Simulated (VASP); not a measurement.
# LaTl in VASP: a series of runs

Runs on LaTl. Level: PBEsol. Tasks: electric field gradients.

All numbers are computed with VASP 6.6.1; they aren't measurements. Logs are shortened: lines on timing, memory, paths and dates and some standing lists are left out, and cuts for length are marked.

## (1) The cell of the first run

Symmetry: R-3m, No. 166, trigonal system. Conventional cell: a = 5.622 Å, b = 5.622 Å, c = 6.681 Å, α = 90.00°, β = 90.00°, γ = 120.00°. Within 4.4 Å of La (site symmetry -3m) lie 8 Tl at 3.34 to 3.43 Å and 6 La at 3.94 Å. Tl (site symmetry -3m) has 8 La at 3.34 to 3.43 Å and 6 Tl at 3.94 Å within 4.4 Å.

## (2) Electric field gradients, PBEsol (equal xy, yz and zx shear strains of -2 %)

INCAR

```
SYSTEM = LaTl
ALGO = Normal ; EDIFF = 1E-8
ENCUT = 520 ; GGA = PS
ISIF = 2 ; ISMEAR = -1
LASPH = .TRUE. ; LCHARG = .FALSE.
LEFG = .TRUE. ; LREAL = .FALSE.
LWAVE = .FALSE. ; NBANDS = 19
NELM = 80 ; PREC = Accurate
SIGMA = 0.05
```

KPOINTS

```
k-points
0
G
  10 10 10
  0 0 0
```

POSCAR

```
LaTl
1.0
    3.9360000000     -0.0393600000     -0.0393600000
   -0.0393600000      3.9360000000     -0.0393600000
   -0.0393600000     -0.0393600000      3.9360000000
La Tl
1 1
Direct
    0.0000000000      0.0000000000      0.0000000000
    0.5000000000      0.5000000000      0.5000000000
```

Potentials or basis: VASP PAW PBE potentials, release 64 (La, Tl_d).

Launch:

```sh
$ cat potpaw_PBE.64/La/POTCAR potpaw_PBE.64/Tl_d/POTCAR > POTCAR
$ mpirun -np 1 vasp_std > vasp.out
```

OUTCAR:

```text
SYSTEM = LaTl
   EDIFF = 1E-8
   ENCUT = 520
   GGA = PS
   ISIF = 2
   ISMEAR = -1
   LASPH = .TRUE.
   LREAL = .FALSE.
   NELM = 80
   PREC = Accurate

 ion  position               nearest neighbor table
   1  0.000  0.000  0.000-   2 3.34   2 3.34   2 3.43   2 3.43   2 3.43   2 3.43   2 3.43   2 3.43

   2  0.500  0.500  0.500-   1 3.34   1 3.34   1 3.43   1 3.43   1 3.43   1 3.43   1 3.43   1 3.43

  LATTYP: Found a trigonal (rhomboedric) cell.
 ALAT       =     3.9363935803
 COS(alpha) =    -0.0198960208

  Lattice vectors:

 A1 = (   3.9360000000,  -0.0393600000,  -0.0393600000)
 A2 = (  -0.0393600000,   3.9360000000,  -0.0393600000)
 A3 = (  -0.0393600000,  -0.0393600000,   3.9360000000)

Analysis of symmetry for initial positions (statically):
=====================================================================
 Subroutine PRICEL returns:
 Original cell was already a primitive cell.

 Routine SETGRP: Setting up the symmetry group for a
 trigonal (rhombohedral) supercell.

 Subroutine GETGRP returns: Found 12 space group operations
 (whereof 12 operations were pure point group operations)
 out of a pool of 12 trial point group operations.

The static configuration has the point symmetry D_3d.

Analysis of symmetry for dynamics (positions and initial velocities):
=====================================================================
 Subroutine PRICEL returns:
 Original cell was already a primitive cell.

 Routine SETGRP: Setting up the symmetry group for a
 trigonal (rhombohedral) supercell.

 Subroutine GETGRP returns: Found 12 space group operations
 (whereof 12 operations were pure point group operations)
 out of a pool of 12 trial point group operations.

The dynamic configuration has the point symmetry D_3d.

 Subroutine INISYM returns: Found 12 space group operations
 (whereof 12 operations are pure point group operations),
 and found     1 'primitive' translations

----------------------------------------------------------------------------------------

                                     Primitive cell

  volume of cell :      60.9585

  direct lattice vectors                    reciprocal lattice vectors
     3.936000000 -0.039360000 -0.039360000     0.254116377  0.002566832  0.002566832
    -0.039360000  3.936000000 -0.039360000     0.002566832  0.254116377  0.002566832
    -0.039360000 -0.039360000  3.936000000     0.002566832  0.002566832  0.254116377

  length of vectors
     3.936393580  3.936393580  3.936393580     0.254142304  0.254142304  0.254142304

  position of ions in fractional coordinates (direct lattice)
     0.000000000  0.000000000  0.000000000
     0.500000000  0.500000000  0.500000000

  ion indices of the primitive-cell ions
   primitive index   ion index
                 1           1
                 2           2

----------------------------------------------------------------------------------------

 KPOINTS: k-points

Automatic generation of k-mesh.
 Grid dimensions read from file:
 generate k-points for:   10   10   10

 Generating k-lattice:

  Cartesian coordinates                     Fractional coordinates (reciprocal lattice)
     0.025411638  0.000256683  0.000256683     0.100000000 -0.000000000 -0.000000000
     0.000256683  0.025411638  0.000256683    -0.000000000  0.100000000 -0.000000000
     0.000256683  0.000256683  0.025411638    -0.000000000 -0.000000000  0.100000000

  Length of vectors
     0.025414230  0.025414230  0.025414230

  Shift w.r.t. Gamma in fractional coordinates (k-lattice)
     0.000000000  0.000000000  0.000000000

 Subroutine IBZKPT returns following result:
 ===========================================

 Found    116 irreducible k-points:

 Following reciprocal coordinates:
            Coordinates               Weight
  0.000000  0.000000  0.000000      1.000000
  0.100000 -0.000000 -0.000000      6.000000
  0.200000 -0.000000 -0.000000      6.000000
  0.300000  0.000000  0.000000      6.000000
  0.400000  0.000000  0.000000      6.000000
  0.500000 -0.000000 -0.000000      3.000000
[... 16 lines left out ...]
  0.300000  0.300000  0.000000      6.000000
  0.400000  0.300000  0.000000     12.000000
 [... further k-points ...]
   k-points           NKPTS =    116   k-points in BZ     NKDIM =    116   number of bands    NBANDS=     19
   number of dos      NEDOS =    301   number of ions     NIONS =      2
   total plane-waves  NPLWV =  27000
   dimension x,y,z NGX =    30 NGY =   30 NGZ =   30
   dimension x,y,z NGXF=    60 NGYF=   60 NGZF=   60
   ions per type =               1   1
   NGX,Y,Z   is equivalent  to a cutoff of  12.67, 12.67, 12.67 a.u.
   NGXF,Y,Z  is equivalent  to a cutoff of  25.34, 25.34, 25.34 a.u.
 SYSTEM =  LaTl
   PREC   = accura    normal or accurate (medium, high low for compatibility)
   ISTART =      0    job   : 0-new  1-cont  2-samecut
   ICHARG =      2    charge: 1-file 2-atom 10-const
   ISPIN  =      1    spin polarized calculation?
   LNONCOLLINEAR =      F non collinear calculations
   LSORBIT =      F    spin-orbit coupling
   LASPH  =      T    aspherical Exc in radial PAW
   ENCUT  =  520.0 eV  38.22 Ry    6.18 a.u.   7.32  7.32  7.32*2*pi/ulx,y,z
   NELM   =     80;   NELMIN=  2; NELMDL= -5     # of ELM steps
   EDIFF  = 0.1E-07   stopping-criterion for ELM
   LREAL  =      F    real-space projection
   EDIFFG = 0.1E-06   stopping-criterion for IOM
   NSW    =      0    number of steps for IOM
   IBRION =     -1    ionic relax: 0-MD 1-quasi-New 2-CG
   NFREE  =      0    steps in history (QN), initial steepest desc. (CG)
   ISIF   =      2    stress and relaxation
   ISYM   =      2    0-nonsym 1-usesym 2-fastsym
   POTIM  = 0.5000    time-step for ionic-motion
   TEBEG  =    0.0;   TEEND  =   0.0 temperature during run
   PSTRESS=    0.0 pullay stress
   NELECT =      24.0000    total number of electrons
   NUPDOWN=      -1.0000    fix difference up-down
   EMIN   =  10.00;   EMAX   =-10.00  energy-range for DOS
   EFERMI =   0.00;   METHOD = LEGACY
   ISMEAR =    -1;   SIGMA  =   0.05  broadening in eV -4-tet -1-fermi 0-gaus
   EFERMI_NEDOS =   21; number of points for ismear=-14 and -15
   IALGO  =     38    algorithm
   IMIX   =      4    mixing-type and parameters
     AMIX     =   0.40;   BMIX     =  1.00
     AMIX_MAG =   1.60;   BMIX_MAG =  1.00
  volume/ion in A,a.u.               =      30.48       205.68
  Fermi-wavevector in a.u.,A,eV,Ry     =   1.199869  2.267424 19.588116  1.439686
  Thomas-Fermi vector in A             =   2.335720
   LORBIT       =      0    0 simple, 1 ext, 2 COOP (PROOUT), +10 PAW based schemes
   GGA     = PS    functional components
   LHFCALC =     F    Hartree Fock is set to
   AEXX    =    0.0000 exact exchange contribution
   IVDW    =     0    specifies the selected vdW correction
   LEPSILON=     F    determine dielectric tensor
   LRPA    =     F    only Hartree local field effects (RPA)
 non-spin polarized calculation
  energy-cutoff  :      520.00
  volume of cell :       60.96
 maximum number of plane-waves:      1671
 NGX is ok and might be reduce to    30
   NGX = 15   NGY = 15   NGZ = 15

 number of electron      23.9999999 magnetization

 Free energy of the ion-electron system (eV)
  ---------------------------------------------------
  ext. energy  EPLUGINS =         0.00000000
  ---------------------------------------------------
  free energy    TOTEN  =        -8.90423474 eV

  energy without entropy =       -8.89121337  energy(sigma->0) =       -8.89772406

 E-fermi :   7.9173     XC(G=0): -10.3264

 val. band max:        7.9056898328   @ k =  -0.1000   0.4000   0.1000
 cond. band min:       7.9426551382   @ k =  -0.1000   0.5000   0.1000
 fundamental gap:      0.0369653054
 Fermi energy:         7.9172932780

 k-point     1 :       0.0000    0.0000    0.0000
  band No.  band energies     occupation
      1     -25.0053      2.00000
      2      -8.5105      2.00000
      3      -8.4766      2.00000
      4      -8.4766      2.00000
      5      -3.4423      2.00000
      6      -3.4423      2.00000
[... 11 lines left out ...]
     18       9.7078      0.00000
     19       9.8922      0.00000
[... 485 lines left out ...]
 k-point    24 :       0.4000    0.3000    0.0000
  band No.  band energies     occupation
      1     -24.9446      2.00000
      2      -8.9575      2.00000
      3      -8.7974      2.00000
      4      -8.4164      2.00000
      5      -3.3840      2.00000
      6      -3.3472      2.00000
[... 11 lines left out ...]
     18       9.9145      0.00000
     19       9.9458      0.00000

 [... further k-points ...]

------------------------ aborting loop because EDIFF is reached ----------------------------------------

  FORCE on cell =-STRESS in cart. coord.  units (eV):
  Direction    XX          YY          ZZ          XY          YZ          ZX
  --------------------------------------------------------------------------------------
  -------------------------------------------------------------------------------------
  Total       -0.2601805     -0.2601805     -0.2601805      0.2556232      0.2556232      0.2556232
  in kB       -6.8383484     -6.8383484     -6.8383484      6.7185692      6.7185692      6.7185692
  external PRESSURE =      -6.8383484 kB  Pullay stress =       0.0000000 kB

 VOLUME and BASIS-vectors are now :
 -----------------------------------------------------------------------------
  energy-cutoff  :      520.00
  volume of cell :       60.96
      direct lattice vectors                 reciprocal lattice vectors
     3.936000000 -0.039360000 -0.039360000     0.254116377  0.002566832  0.002566832
    -0.039360000  3.936000000 -0.039360000     0.002566832  0.254116377  0.002566832
    -0.039360000 -0.039360000  3.936000000     0.002566832  0.002566832  0.254116377

 POSITION                                       TOTAL-FORCE (eV/Angst)
 -----------------------------------------------------------------------------------
      0.00000      0.00000      0.00000         0.000000     -0.000000      0.000000
      1.92864      1.92864      1.92864        -0.000000      0.000000      0.000000
 -----------------------------------------------------------------------------------
    total drift:                                0.000000      0.000000      0.000000

  FREE ENERGIE OF THE ION-ELECTRON SYSTEM (eV)
  ---------------------------------------------------
  free  energy   TOTEN  =        -8.9042347428 eV

  energy  without entropy=       -8.8912133695  energy(sigma->0) =       -8.89772406

 Electric field gradients (V/A^2)
---------------------------------------------------------------------
 ion       V_xx      V_yy      V_zz      V_xy      V_xz      V_yz
---------------------------------------------------------------------
   1      -0.000    -0.000     0.000    -4.396    -4.396    -4.396
   2      -0.000     0.000     0.000    -2.632    -2.632    -2.632
---------------------------------------------------------------------

 Electric field gradients after diagonalization (V/A^2)
 (convention: |V_zz| > |V_xx| > |V_yy|)
----------------------------------------------------------------------
 ion       V_xx      V_yy      V_zz     asymmetry (V_yy - V_xx)/ V_zz
----------------------------------------------------------------------
   1       4.396     4.396    -8.791       0.000
   2       2.632     2.632    -5.264       0.000
----------------------------------------------------------------------

           NMR quadrupolar parameters

 Cq : quadrupolar parameter    Cq=e*Q*V_zz/h
 eta: asymmetry parameters     (V_yy - V_xx)/ V_zz
 Q  : nuclear electric quadrupole moment in mb (millibarn)
----------------------------------------------------------------------
 ion       Cq(MHz)       eta       Q (mb)
----------------------------------------------------------------------
   1      -0.021       0.000       1.000
   2      -0.013       0.000       1.000
----------------------------------------------------------------------
```

It took 90 s on 1 thread of AMD EPYC 9R45 (Zen 5), shared host; peak memory 0.27 GiB.

What came out:

```
Free energy                             : -8.9042 eV
Pressure                                : -0.7 GPa
Band gap on the k mesh                  : zero (bands 12 and 13 overlap by 2.51 eV)
Largest electric field gradient by atom : La -8.8; Tl -5.3 V/Å²
```

Stress tensor (GPa, compression positive):
```
-0.68  0.67  0.67
 0.67 -0.68  0.67
 0.67  0.67 -0.68
```

Levels at points of the mesh, in eV from the Fermi level:
```csv
k point,band 10,band 11,band 12,band 13,band 14,band 15
"(0.00, 0.00, 0.00)",-8.00,-0.27,-0.27,1.47,1.47,1.50
"(0.50, 0.00, 0.00)",-6.05,-3.12,-0.06,0.47,0.68,1.61
"(0.50, 0.50, 0.00)",-6.31,-0.49,-0.36,0.23,1.53,1.73
"(0.50, 0.50, 0.50)",-4.71,-2.46,-2.46,-2.39,1.80,1.81
```

Electric field gradients, principal values (V/Å²):
| atom | least | middle | greatest (by size) |
| --- | --- | --- | --- |
| 1 La | 4.396 | 4.396 | -8.791 |
| 2 Tl | 2.632 | 2.632 | -5.264 |

Caveat: the cell differs from its parent crystal (equal xy, yz and zx shear strains of -2 %); without QUAD_EFG the Cq values of the log hold for a quadrupole moment of 1 mb, not for the nuclei; the PAW data sets were made with another functional, which shifts forces and pressure a little; spin-orbit coupling is left out, which moves the levels of the heavy elements.

[end of part 1 of 3]

The gap in the log of VASP goes by the Fermi energy; the results here count the filled bands.